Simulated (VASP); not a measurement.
# Ru (P6_3/mmc) in VASP: further runs

Ru is run at these levels: PBE+D3(BJ); tasks: single point, relaxation of cell and atoms.

Everything below comes from runs of VASP 6.6.1. Logs are shortened: lines on timing, memory, paths and dates and some standing lists are left out, and cuts for length are marked.

## (1) The cell of the first run

Symmetry: P6_3/mmc, No. 194, hexagonal system. Conventional cell: a = 2.706 Å, b = 2.706 Å, c = 4.282 Å, α = 90.00°, β = 90.00°, γ = 120.00°. Ru (site symmetry -6m2) has 12 Ru at 2.65 to 2.71 Å within 3.5 Å.

## (2) Single point, PBE+D3(BJ)

File INCAR:

```
  PREC = Accurate
  ENCUT = 520
  EDIFF = 1E-6
  ISMEAR = 0
  SIGMA = 0.1
  LREAL = F
  LASPH = T
  NELM = 80
  ALGO = Normal
  ISIF = 2
  LWAVE = F
  LCHARG = T
  GGA = PE
  IVDW = 12
  LELF = T
  LVHAR = T
  NBANDS = 21
```

File KPOINTS:

```
regular mesh
0
Gamma
  9 9 4
```

File POSCAR:

```
Ru
1.0
    2.7058000000      0.0000000000      0.0000000000
   -1.3529000000      2.3432915376      0.0000000000
    0.0000000000      0.0000000000      4.2819000000
Ru
2
Direct
    0.3333333333      0.6666666667      0.2500000000
    0.6666666667      0.3333333333      0.7500000000
```

Potentials or basis: VASP PAW PBE potentials, release 64 (Ru_pv).

Run with:

```
cat potpaw_PBE.64/Ru_pv/POTCAR > POTCAR
mpirun -np 1 vasp_std > vasp.out
```

OUTCAR:

```text
PREC = Accurate
   ENCUT = 520
   EDIFF = 1E-6
   ISMEAR = 0
   LREAL = F
   LASPH = T
   NELM = 80
   ISIF = 2
   GGA = PE
   IVDW = 12
 IVDW          = 12

 ion  position               nearest neighbor table
   1  0.333  0.667  0.250-   2 2.65   2 2.65   2 2.65   2 2.65   2 2.65   2 2.65
   2  0.667  0.333  0.750-   1 2.65   1 2.65   1 2.65   1 2.65   1 2.65   1 2.65

  LATTYP: Found a hexagonal cell.
 ALAT       =     2.7058000000
 C/A-ratio  =     1.5824894671

  Lattice vectors:

 A1 = (   2.7058000000,   0.0000000000,   0.0000000000)
 A2 = (  -1.3529000000,   2.3432915376,   0.0000000000)
 A3 = (   0.0000000000,   0.0000000000,   4.2819000000)

Analysis of symmetry for initial positions (statically):
=====================================================================
 Subroutine PRICEL returns:
 Original cell was already a primitive cell.

 Routine SETGRP: Setting up the symmetry group for a
 hexagonal supercell.

 Subroutine GETGRP returns: Found 24 space group operations
 (whereof 12 operations were pure point group operations)
 out of a pool of 24 trial point group operations.

The static configuration has the point symmetry D_3d.
 The point group associated with its full space group is D_6h.

Analysis of symmetry for dynamics (positions and initial velocities):
=====================================================================
 Subroutine PRICEL returns:
 Original cell was already a primitive cell.

 Routine SETGRP: Setting up the symmetry group for a
 hexagonal supercell.

 Subroutine GETGRP returns: Found 24 space group operations
 (whereof 12 operations were pure point group operations)
 out of a pool of 24 trial point group operations.

The dynamic configuration has the point symmetry D_3d.
 The point group associated with its full space group is D_6h.

 Subroutine INISYM returns: Found 24 space group operations
 (whereof 12 operations are pure point group operations),
 and found     1 'primitive' translations

----------------------------------------------------------------------------------------

                                     Primitive cell

  volume of cell :      27.1493

  direct lattice vectors                    reciprocal lattice vectors
     2.705800000  0.000000000  0.000000000     0.369576465  0.213375072  0.000000000
    -1.352900000  2.343291538  0.000000000     0.000000000  0.426750144  0.000000000
     0.000000000  0.000000000  4.281900000     0.000000000  0.000000000  0.233541185

  length of vectors
     2.705800000  2.705800000  4.281900000     0.426750144  0.426750144  0.233541185

  position of ions in fractional coordinates (direct lattice)
     0.333333333  0.666666667  0.250000000
     0.666666667  0.333333333  0.750000000

  ion indices of the primitive-cell ions
   primitive index   ion index
                 1           1
                 2           2

----------------------------------------------------------------------------------------

 KPOINTS: regular mesh

Automatic generation of k-mesh.
 Grid dimensions read from file:
 generate k-points for:    9    9    4

 Generating k-lattice:

  Cartesian coordinates                     Fractional coordinates (reciprocal lattice)
     0.041064052  0.023708341  0.000000000     0.111111111  0.000000000  0.000000000
     0.000000000  0.047416683  0.000000000     0.000000000  0.111111111  0.000000000
     0.000000000  0.000000000  0.058385296     0.000000000  0.000000000  0.250000000

  Length of vectors
     0.047416683  0.047416683  0.058385296

  Shift w.r.t. Gamma in fractional coordinates (k-lattice)
     0.000000000  0.000000000  0.000000000

 Subroutine IBZKPT returns following result:
 ===========================================

 Found     36 irreducible k-points:

 Following reciprocal coordinates:
            Coordinates               Weight
  0.000000  0.000000  0.000000      1.000000
  0.111111 -0.000000  0.000000      6.000000
  0.222222  0.000000  0.000000      6.000000
  0.333333  0.000000  0.000000      6.000000
  0.444444  0.000000  0.000000      6.000000
  0.111111  0.111111  0.000000      6.000000
[... 16 lines left out ...]
  0.333333  0.222222  0.250000     24.000000
  0.333333  0.333333  0.250000      4.000000
 [... further k-points ...]
   k-points           NKPTS =     36   k-points in BZ     NKDIM =     36   number of bands    NBANDS=     21
   number of dos      NEDOS =    301   number of ions     NIONS =      2
   total plane-waves  NPLWV =  12800
   dimension x,y,z NGX =    20 NGY =   20 NGZ =   32
   dimension x,y,z NGXF=    40 NGYF=   40 NGZF=   64
   ions per type =               2
   NGX,Y,Z   is equivalent  to a cutoff of  12.29, 12.29, 12.42 a.u.
   NGXF,Y,Z  is equivalent  to a cutoff of  24.58, 24.58, 24.85 a.u.
 SYSTEM =  unknown system
   PREC   = accura    normal or accurate (medium, high low for compatibility)
   ISTART =      0    job   : 0-new  1-cont  2-samecut
   ICHARG =      2    charge: 1-file 2-atom 10-const
[... 39 lines left out ...]
  energy-cutoff  :      520.00
  volume of cell :       27.15
 maximum number of plane-waves:       742
 NGX is ok and might be reduce to    20
   NGX =  9   NGY =  9   NGZ = 15

 number of electron      28.0000009 magnetization

 Free energy of the ion-electron system (eV)
  ---------------------------------------------------
  ext. energy  EPLUGINS =         0.00000000
  ---------------------------------------------------
  free energy    TOTEN  =       -18.45654973 eV

  energy without entropy =      -18.44546080  energy(sigma->0) =      -18.45100526

 E-fermi :  13.0169     XC(G=0): -14.1213

 val. band max:       13.0133943463   @ k =   0.3333   0.3333   0.2500
 cond. band min:      13.0358742457   @ k =   0.3333   0.0000   0.0000
 fundamental gap:      0.0224798994
 Fermi energy:        13.0168855507

 k-point     1 :       0.0000    0.0000    0.0000
  band No.  band energies     occupation
      1     -30.8177      2.00000
      2     -29.8706      2.00000
      3     -29.8706      2.00000
      4     -29.7004      2.00000
      5     -29.7004      2.00000
      6     -29.6744      2.00000
[... 13 lines left out ...]
     20      23.2563      0.00000
     21      23.2898      0.00000

 k-point     2 :       0.1111   -0.0000    0.0000
  band No.  band energies     occupation
      1     -30.7762      2.00000
      2     -29.9581      2.00000
      3     -29.8999      2.00000
      4     -29.7913      2.00000
      5     -29.7126      2.00000
      6     -29.6939      2.00000
[... 13 lines left out ...]
     20      23.2562      0.00000
     21      23.2784      0.00000

 k-point     3 :       0.2222    0.0000    0.0000
  band No.  band energies     occupation
      1     -30.6614      2.00000
      2     -30.1797      2.00000
      3     -30.0137      2.00000
      4     -29.9707      2.00000
      5     -29.7527      2.00000
      6     -29.7463      2.00000
[... 13 lines left out ...]
     20      23.2562      0.00000
     21      23.2658      0.00000

 k-point     4 :       0.3333    0.0000    0.0000
  band No.  band energies     occupation
      1     -30.5033      2.00000
      2     -30.4314      2.00000
      3     -30.2547      2.00000
      4     -30.0471      2.00000
      5     -29.8466      2.00000
      6     -29.7876      2.00000
[... 13 lines left out ...]
     20      23.2556      0.00000
     21      23.2577      0.00000

 k-point     5 :       0.4444    0.0000    0.0000
  band No.  band energies     occupation
      1     -30.5950      2.00000
      2     -30.4060      2.00000
      3     -30.3618      2.00000
      4     -30.0953      2.00000
      5     -29.9460      2.00000
      6     -29.8157      2.00000
[... 13 lines left out ...]
     20      23.2556      0.00000
     21      23.7508      0.00000
[... 382 lines left out ...]
     20      23.2536      0.00000
     21      23.7805      0.00000

 k-point    22 :       0.2222    0.2222    0.2500
  band No.  band energies     occupation
      1     -30.5590      2.00000
      2     -30.4533      2.00000
      3     -30.1518      2.00000
      4     -30.1459      2.00000
      5     -29.9570      2.00000
      6     -29.8450      2.00000
[... 13 lines left out ...]
     20      23.2557      0.00000
     21      24.8319      0.00000

 k-point    23 :       0.3333    0.2222    0.2500
  band No.  band energies     occupation
      1     -30.5797      2.00000
      2     -30.4910      2.00000
      3     -30.2909      2.00000
      4     -30.1039      2.00000
      5     -30.0188      2.00000
      6     -29.8967      2.00000
[... 13 lines left out ...]
     20      23.2539      0.00000
     21      23.4713      0.00000

 k-point    24 :       0.3333    0.3333    0.2500
  band No.  band energies     occupation
      1     -30.4750      2.00000
      2     -30.4750      2.00000
      3     -30.4282      2.00000
      4     -30.1706      2.00000
      5     -29.9645      2.00000
      6     -29.9645      2.00000
[... 13 lines left out ...]
     20      23.2557      0.00000
     21      23.2557      0.00000

 [... further k-points ...]

------------------------ aborting loop because EDIFF is reached ----------------------------------------

 Edisp (eV)   -1.24839

 E8    (eV) :    -0.5695

  FORCE on cell =-STRESS in cart. coord.  units (eV):
  Direction    XX          YY          ZZ          XY          YZ          ZX
  --------------------------------------------------------------------------------------
  -------------------------------------------------------------------------------------
  Total      -0.38179    -0.38179    -0.80469     0.00000    -0.00000    -0.00000
  in kB     -22.53073   -22.53073   -47.48768     0.00000    -0.00000    -0.00000
  external pressure =      -30.85 kB  Pullay stress =        0.00 kB

 VOLUME and BASIS-vectors are now :
 -----------------------------------------------------------------------------
  energy-cutoff  :      520.00
  volume of cell :       27.15
      direct lattice vectors                 reciprocal lattice vectors
     2.705800000  0.000000000  0.000000000     0.369576465  0.213375072  0.000000000
    -1.352900000  2.343291538  0.000000000     0.000000000  0.426750144  0.000000000
     0.000000000  0.000000000  4.281900000     0.000000000  0.000000000  0.233541185

 POSITION                                       TOTAL-FORCE (eV/Angst)
 -----------------------------------------------------------------------------------
     -0.00000      1.56219      1.07048         0.000000      0.000000      0.000000
      1.35290      0.78110      3.21143        -0.000000     -0.000000      0.000000
 -----------------------------------------------------------------------------------
    total drift:                               -0.000000      0.000000     -0.000000

  FREE ENERGIE OF THE ION-ELECTRON SYSTEM (eV)
  ---------------------------------------------------
  free  energy   TOTEN  =       -19.7049421049 eV

  energy  without entropy=      -19.6938531746  energy(sigma->0) =      -19.69939764
```

It took 11 s on 1 thread of Intel Xeon Platinum 8375C at 2.90GHz (Ice Lake), shared host; peak memory 0.15 GiB.

Results:

```
Free energy                : -19.7049 eV
Pressure                   : -3.1 GPa
Band gap on the k mesh     : zero (bands 14 and 15 overlap by 3.04 eV)
Dispersion energy per atom : -0.624 eV
```

Levels at points of the mesh, in eV from the Fermi level:
```csv
k point,band 12,band 13,band 14,band 15,band 16,band 17
"(0.00, 0.00, 0.00)",-2.08,-2.08,-1.57,-1.57,1.00,1.00
"(0.00, 0.00, 0.50)",-2.93,-2.89,-2.89,0.37,0.37,0.37
```

Caveat: the k points lie up to 0.37 Å⁻¹ apart, too coarse for converged energies and pressures of a metal.

## (3) Single point, PBE+D3(BJ)

This run uses another cell than the first one, of 13.46 Å³/atom.

File INCAR:

```
  PREC = Accurate
  ENCUT = 520
  EDIFF = 1E-7
  ISMEAR = -1
  SIGMA = 0.15
  LREAL = F
  LASPH = T
  NELM = 100
  ALGO = Fast
  ISIF = 2
  LWAVE = F
  LCHARG = F
  GGA = PE
  IVDW = 12
  NBANDS = 21
```

File KPOINTS:

```
regular mesh
0
Gamma
  18 18 10
```

File POSCAR:

```
Ru
1.0
    2.6997502142      0.0000000000      0.0000000000
   -1.3498751071      2.3380522694      0.0000000000
    0.0000000000      0.0000000000      4.2661234732
Ru
2
Direct
    0.3333333333      0.6666666667      0.2500000000
    0.6666666667      0.3333333333      0.7500000000
```

Potentials or basis: VASP PAW PBE potentials, release 64 (Ru_pv).

Run with:

```
cat potpaw_PBE.64/Ru_pv/POTCAR > POTCAR
mpirun -np 1 vasp_std > vasp.out
```

Wall time 72 s (1 thread of Intel Xeon Platinum 8375C at 2.90GHz (Ice Lake), shared host); peak memory 0.22 GiB.

Results (log left out):

```
Free energy                : -19.7748 eV
Pressure                   : -0.1 GPa
Band gap on the k mesh     : zero (bands 14 and 15 overlap by 3.17 eV)
Dispersion energy per atom : -0.630 eV
```

Levels at points of the mesh, in eV from the Fermi level:
```csv
k point,band 11,band 12,band 13,band 14,band 15,band 16,band 17,band 18
"(0.00, 0.00, 0.00)",-2.45,-1.95,-1.95,-1.43,-1.43,1.19,1.19,1.31
"(0.50, 0.00, 0.00)",-2.10,-1.82,-1.54,1.43,1.85,1.94,4.10,6.17
"(0.00, 0.00, 0.50)",-2.81,-2.81,-2.74,-2.74,0.54,0.54,0.54,0.54
"(0.50, 0.00, 0.50)",-1.09,-1.09,0.44,0.44,1.69,1.69,3.41,3.41
```

## (4) Relaxation of cell and atoms, PBE+D3(BJ)

This run uses another cell than the first one, of 13.44 Å³/atom.

File INCAR:

```
  PREC = Accurate
  ENCUT = 600
  EDIFF = 1E-6
  ISMEAR = -1
  SIGMA = 0.15
  LREAL = False
  LASPH = True
  NELM = 60
  ALGO = Fast
  ISIF = 3
  LWAVE = False
  LCHARG = False
  GGA = PE
  IVDW = 12
  IBRION = 2
  NSW = 80
  EDIFFG = -0.001
```

File KPOINTS:

```
Automatic mesh
0
Gamma
  18 18 10
```

File POSCAR:

```
Ru
1.0
    2.6975947770      0.0000000000      0.0000000000
   -1.3487973885      2.3361856060      0.0000000000
    0.0000000000      0.0000000000      4.2658179916
Ru
2
Direct
    0.3333333333      0.6666666667      0.2500000000
    0.6666666667      0.3333333333      0.7500000000
```

Run with:

```
cat potpaw_PBE.64/Ru_pv/POTCAR > POTCAR
mpirun -np 1 vasp_std > vasp.out
```

Wall time 8 min (1 thread of Intel Xeon Platinum 8375C at 2.90GHz (Ice Lake), shared host); peak memory 0.26 GiB.

Results (log left out):

- Free energy: -19.7750 eV
- Relaxed volume: 13.46 Å³/atom
- Relaxed cell: a = 2.699 Å, b = 2.699 Å, c = 4.266 Å, α = 90.00°, β = 90.00°, γ = 120.00°
- Space group after relaxing (to 0.1 Å): P6_3/mmc (No. 194)
- Energy gained by relaxing: 0.0 meV/atom
- Ionic steps: 22
- Pressure after relaxing: 0.0 GPa
- Band gap on the k mesh: zero (bands 14 and 15 overlap by 3.17 eV)
- Dispersion energy per atom: -0.630 eV

Final structure:
```
Ru
1.0
     2.69934    0.00000    0.00000
    -1.34967    2.33769    0.00000
     0.00000    0.00000    4.26579
Ru
2
Direct
  0.33333 0.66667 0.25000
  0.66667 0.33333 0.75000
```

Levels at points of the mesh, in eV from the Fermi level:
| k point | band 10 | band 11 | band 12 | band 13 | band 14 | band 15 | band 16 | band 17 | band 18 |
| --- | --- | --- | --- | --- | --- | --- | --- | --- | --- |
| (0.00, 0.00, 0.00) | -2.64 | -2.45 | -1.95 | -1.95 | -1.43 | -1.43 | 1.19 | 1.19 | 1.31 |
| (0.50, 0.00, 0.00) | -3.07 | -2.10 | -1.82 | -1.54 | 1.43 | 1.85 | 1.94 | 4.10 | 6.18 |
| (0.00, 0.00, 0.50) | -2.81 | -2.81 | -2.81 | -2.74 | -2.74 | 0.54 | 0.54 | 0.54 | 0.54 |
| (0.50, 0.00, 0.50) | -4.59 | -1.09 | -1.09 | 0.44 | 0.44 | 1.69 | 1.69 | 3.42 | 3.42 |

Caveat: the highest band is partly filled, so the run has too few bands.

## (5) Relaxation of cell and atoms, PBE+D3(BJ)

File INCAR:

```
PREC = Accurate
ENCUT = 600
EDIFF = 1E-7
ISMEAR = 0
SIGMA = 0.1
LREAL = False
LASPH = True
NELM = 60
ALGO = Fast
ISIF = 3
LWAVE = False
LCHARG = False
GGA = PE
IVDW = 12
IBRION = 2
NSW = 100
EDIFFG = -0.002
```

KPOINTS is that of step 4.

File POSCAR:

```
Ru
1.0
    2.7058000000      0.0000000000      0.0000000000
   -1.3529000000      2.3432915376      0.0000000000
    0.0000000000      0.0000000000      4.2819000000
Ru
2
Direct
    0.3333333333      0.6666666667      0.2500000000
    0.6666666667      0.3333333333      0.7500000000
```

Run with:

```
cat potpaw_PBE.64/Ru_pv/POTCAR > POTCAR
mpirun -np 1 vasp_std > vasp.out
```

Wall time 7.6 min (1 thread of Intel Xeon Platinum 8375C at 2.90GHz (Ice Lake), shared host); peak memory 0.26 GiB.

Results (log left out):

| Property | Result |
| --- | --- |
| Free energy | -19.7180 eV |
| Relaxed volume | 13.44 Å³/atom |
| Relaxed cell | a = 2.697 Å, b = 2.697 Å, c = 4.266 Å, α = 90.00°, β = 90.00°, γ = 120.00° |
| Space group after relaxing (to 0.1 Å) | P6_3/mmc (No. 194) |
| Energy gained by relaxing | 1.5 meV/atom |
| Ionic steps | 14 |
| Pressure after relaxing | 0.0 GPa |
| Band gap on the k mesh | zero (bands 14 and 15 overlap by 3.18 eV) |
| Dispersion energy per atom | -0.631 eV |

The path:
| step | energy change (eV) | largest force (eV/Å) | pressure (GPa) | volume (Å³) |
| --- | --- | --- | --- | --- |
| 1 | 0.0000 | 0.0000 | -3.34 | 27.15 |
| 2 | 0.0252 | 0.0000 | 11.28 | 26.05 |
| 3 | -0.0029 | 0.0000 | -0.03 | 26.88 |
| 4 | -0.0029 | 0.0000 | 0.04 | 26.87 |
| 5 | -0.0029 | 0.0000 | -0.10 | 26.88 |
| 6 | -0.0029 | 0.0000 | 0.01 | 26.88 |
| 7 | -0.0029 | 0.0000 | -0.03 | 26.88 |
| 8 | -0.0029 | 0.0000 | -0.02 | 26.88 |
| 9 | -0.0029 | 0.0000 | -0.02 | 26.88 |
| 10 | -0.0029 | 0.0000 | -0.02 | 26.88 |
| 11 | -0.0029 | 0.0000 | -0.02 | 26.88 |
| 12 | -0.0029 | 0.0000 | -0.01 | 26.88 |
| 13 | -0.0029 | 0.0000 | 0.03 | 26.87 |
| 14 | -0.0029 | 0.0000 | 0.01 | 26.88 |

Final structure:
```
Ru
1.0
     2.69726    0.00000    0.00000
    -1.34863    2.33590    0.00000
     0.00000    0.00000    4.26559
Ru
2
Direct
  0.33333 0.66667 0.25000
  0.66667 0.33333 0.75000
```

Levels at points of the mesh, in eV from the Fermi level:
| k point | band 10 | band 11 | band 12 | band 13 | band 14 | band 15 | band 16 | band 17 | band 18 |
| --- | --- | --- | --- | --- | --- | --- | --- | --- | --- |
| (0.00, 0.00, 0.00) | -2.63 | -2.44 | -1.93 | -1.93 | -1.41 | -1.41 | 1.21 | 1.21 | 1.32 |
| (0.50, 0.00, 0.00) | -3.06 | -2.09 | -1.80 | -1.53 | 1.46 | 1.88 | 1.96 | 4.13 | 6.21 |
| (0.00, 0.00, 0.50) | -2.80 | -2.80 | -2.80 | -2.73 | -2.73 | 0.56 | 0.56 | 0.56 | 0.56 |
| (0.50, 0.00, 0.50) | -4.59 | -1.07 | -1.07 | 0.46 | 0.46 | 1.71 | 1.71 | 3.44 | 3.44 |

## (6) Overview

| task | cell | k mesh | cutoff (eV) | smearing | gap on the mesh (eV) | pressure (GPa) | relaxed volume (Å³/atom) |
| --- | --- | --- | --- | --- | --- | --- | --- |
| single point | a = 2.706, b = 2.706, c = 4.282 Å, angles 90.0, 90.0, 120.0°, 2 atoms | 9 × 9 × 4 | 520 | gaussian 0.1 eV | none | -3.1 | - |
| single point | a = 2.700, b = 2.700, c = 4.266 Å, angles 90.0, 90.0, 120.0°, 2 atoms | 18 × 18 × 10 | 520 | fermi-dirac 0.15 eV | none | -0.1 | - |
| relaxation of cell and atoms | relaxed from a = 2.698, b = 2.698, c = 4.266 Å, angles 90.0, 90.0, 120.0°, 2 atoms | 18 × 18 × 10 | 600 | fermi-dirac 0.15 eV | none | 0.0 | 13.46 |
| relaxation of cell and atoms | relaxed from a = 2.706, b = 2.706, c = 4.282 Å, angles 90.0, 90.0, 120.0°, 2 atoms | 18 × 18 × 10 | 600 | gaussian 0.1 eV | none | 0.0 | 13.44 |

Alike in all rows: level PBE+D3(BJ); potentials or basis VASP PAW PBE potentials, release 64 (Ru_pv); no spin polarisation.

Caveats: some runs use coarse meshes; the highest band is partly filled, so the run has too few bands (at least some runs).

Absolute energies hang on the potentials; compare differences alone.

The gap in the log of VASP goes by the Fermi energy; the results here count the filled bands.